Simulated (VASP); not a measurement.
# GdTl3 (Pm-3m) in VASP: further runs, part 2 of 2

VASP 6.6.1.

### Step 3. Single point, PBEsol, collinear spin, ferromagnetic start

The input, INCAR:

```
PREC     = Accurate       # precision mode
ENCUT    = 520            # plane-wave cutoff, eV
EDIFF    = 1E-6           # SCF threshold, eV
ISMEAR   = -1             # smearing method
SIGMA    = 0.05           # smearing width, eV
LREAL    = F              # projectors in reciprocal space
LASPH    = T              # aspherical terms in the spheres
NELM     = 150            # most SCF steps
ALGO     = Normal         # electronic algorithm
ISIF     = 2              # what is computed and relaxed
LWAVE    = F              # write WAVECAR
LCHARG   = F              # write CHGCAR
ISPIN    = 2              # spin polarisation
MAGMOM   = 8.84 0 0 0     # initial moments
LORBIT   = 11             # projections on sites
NUPDOWN  = 8.84           # fixed moment
LMAXMIX  = 6              # l up to which the mixer works
GGA      = PS             # functional
NBANDS   = 40             # bands
```

The input, KPOINTS:

```
regular mesh
0
Gamma
  6 6 6
```

The input, POSCAR:

```
GdTl3
1.0
    4.6900000000      0.0000000000      0.0000000000
    0.0000000000      4.6900000000      0.0000000000
    0.0000000000      0.0000000000      4.6900000000
Gd Tl
1 3
Direct
    0.0000000000      0.0000000000      0.0000000000
    0.0000000000      0.5000000000      0.5000000000
    0.5000000000      0.0000000000      0.5000000000
    0.5000000000      0.5000000000      0.0000000000
```

Potentials or basis: VASP PAW PBE potentials, release 64 (Gd, Tl_d).

Command:

```sh
cat potpaw_PBE.64/Gd/POTCAR potpaw_PBE.64/Tl_d/POTCAR > POTCAR
mpirun -np 1 vasp_std > vasp.out
```

OUTCAR:

```text
PREC = Accurate
   ENCUT = 520
   EDIFF = 1E-6
   ISMEAR = -1
   LREAL = F
   LASPH = T
   NELM = 150
   ISIF = 2
   ISPIN = 2
   LORBIT = 11
   NUPDOWN = 8.84
   GGA = PS

 ion  position               nearest neighbor table
   1  0.000  0.000  0.000-   2 3.32   3 3.32   4 3.32   2 3.32   3 3.32   2 3.32   4 3.32   2 3.32
                             3 3.32   4 3.32   3 3.32   4 3.32
   2  0.000  0.500  0.500-   1 3.32   3 3.32   4 3.32   1 3.32   4 3.32   1 3.32   3 3.32   1 3.32
                             3 3.32   4 3.32   4 3.32   3 3.32
   3  0.500  0.000  0.500-   1 3.32   2 3.32   4 3.32   1 3.32   4 3.32   2 3.32   4 3.32   4 3.32
                             1 3.32   2 3.32   1 3.32   2 3.32
   4  0.500  0.500  0.000-   1 3.32   2 3.32   3 3.32   2 3.32   3 3.32   1 3.32   3 3.32   3 3.32
                             1 3.32   2 3.32   2 3.32   1 3.32

  LATTYP: Found a simple cubic cell.
 ALAT       =     4.6900000000

  Lattice vectors:

[... 1925 lines left out ...]
  FORCE on cell =-STRESS in cart. coord.  units (eV):
  Direction    XX          YY          ZZ          XY          YZ          ZX
  --------------------------------------------------------------------------------------
  -------------------------------------------------------------------------------------
  Total        1.3330727      1.3330727      1.3330727      0.0000000     -0.0000000      0.0000000
  in kB       20.7036010     20.7036010     20.7036010      0.0000000     -0.0000000      0.0000000
  external PRESSURE =      20.7036010 kB  Pullay stress =       0.0000000 kB

 VOLUME and BASIS-vectors are now :
 -----------------------------------------------------------------------------
  energy-cutoff  :      520.00
  volume of cell :      103.16
      direct lattice vectors                 reciprocal lattice vectors
     4.690000000  0.000000000  0.000000000     0.213219616  0.000000000  0.000000000
     0.000000000  4.690000000  0.000000000     0.000000000  0.213219616  0.000000000
     0.000000000  0.000000000  4.690000000     0.000000000  0.000000000  0.213219616

 POSITION                                       TOTAL-FORCE (eV/Angst)
 -----------------------------------------------------------------------------------
      0.00000      0.00000      0.00000         0.000000      0.000000      0.000000
      0.00000      2.34500      2.34500         0.000000      0.000000      0.000000
      2.34500      0.00000      2.34500         0.000000      0.000000      0.000000
      2.34500      2.34500      0.00000         0.000000      0.000000      0.000000
 -----------------------------------------------------------------------------------
    total drift:                                0.000000      0.000000      0.000000

  FREE ENERGIE OF THE ION-ELECTRON SYSTEM (eV)
  ---------------------------------------------------
  free  energy   TOTEN  =       -20.5955272501 eV

  energy  without entropy=      -20.5673754526  energy(sigma->0) =      -20.58145135

 total charge

# of ion       s       p       d       f       tot
--------------------------------------------------
    1        2.027   5.566   0.603   6.980  15.176
    2        1.115   0.564   9.625   0.000  11.304
    3        1.115   0.564   9.625   0.000  11.304
    4        1.115   0.564   9.625   0.000  11.304
--------------------------------------------------
tot          5.371   7.260  29.477   6.980  49.088

 magnetization (x)

# of ion       s       p       d       f       tot
--------------------------------------------------
    1        0.006  -0.064   0.339   6.832   7.114
    2        0.021   0.119   0.015   0.000   0.156
    3        0.021   0.119   0.015   0.000   0.156
    4        0.021   0.119   0.015   0.000   0.156
--------------------------------------------------
tot          0.070   0.294   0.385   6.832   7.582
```

stdout:

```text
POSCAR found type information on POSCAR GdTl
 POSCAR found :  2 types and       4 ions
 scaLAPACK will be used
 -----------------------------------------------------------------------------
|                                                                             |
|                                                                             |
|     You enforced a specific xc type in the INCAR file but a different       |
|     I HOPE YOU KNOW WHAT YOU ARE DOING!                                     |
|                                                                             |
 -----------------------------------------------------------------------------

 LDA part: xc-table for (Slater+PW92), standard interpolation
 POSCAR, INCAR and KPOINTS ok, starting setup
 FFT: planning ... GRIDC
 FFT: planning ... GRID_SOFT
 FFT: planning ... GRID
 WAVECAR not read
 entering main loop
```

It took 2.8 min on 1 thread of AMD EPYC 9R45 (Zen 5), shared host; peak memory 0.3 GiB.

What came out:

```yaml
Free_energy: -20.5955 eV
Pressure: 2.1 GPa
Net_moment: 8.84 μB per cell
Site_moments: Gd +7.11; Tl +0.16 μB
Valence_electrons_inside_the_program's_atomic_spheres: Gd 15.18; Tl 11.30
```

Caveat: the PAW data sets were made with another functional, which shifts forces and pressure a little; the total moment is fixed, so each spin has its own Fermi level and the state may be an excited one.

### Step 4. Single point, PBEsol, collinear spin, ferromagnetic start

The input, INCAR:

```
PREC = Accurate
ENCUT = 520
EDIFF = 1E-6
ISMEAR = -1
SIGMA = 0.05
LREAL = F
LASPH = T
NELM = 150
ALGO = Normal
ISIF = 2
LWAVE = F
LCHARG = F
ISPIN = 2
MAGMOM = 10.61 0 0 0
LORBIT = 11
NUPDOWN = 10.61
LMAXMIX = 6
GGA = PS
NBANDS = 40
```

KPOINTS is that of step 3.

POSCAR is that of step 3.

Command:

```sh
cat potpaw_PBE.64/Gd/POTCAR potpaw_PBE.64/Tl_d/POTCAR > POTCAR
mpirun -np 1 vasp_std > vasp.out
```

Wall time 88 s (1 thread of AMD EPYC 9R45 (Zen 5), shared host); peak memory 0.29 GiB.

Results (log left out):

* Free energy: -19.0211 eV
* Pressure: 5.6 GPa
* Net moment: 10.61 μB per cell
* Site moments: Gd +7.41; Tl +0.32 μB
* Valence electrons inside the program's atomic spheres: Gd 15.21; Tl 11.31

Caveat: the cell stands under pressure; the PAW data sets were made with another functional, which shifts forces and pressure a little; the total moment is fixed, so each spin has its own Fermi level and the state may be an excited one. The state reached can hang on the start; a lower one may exist.
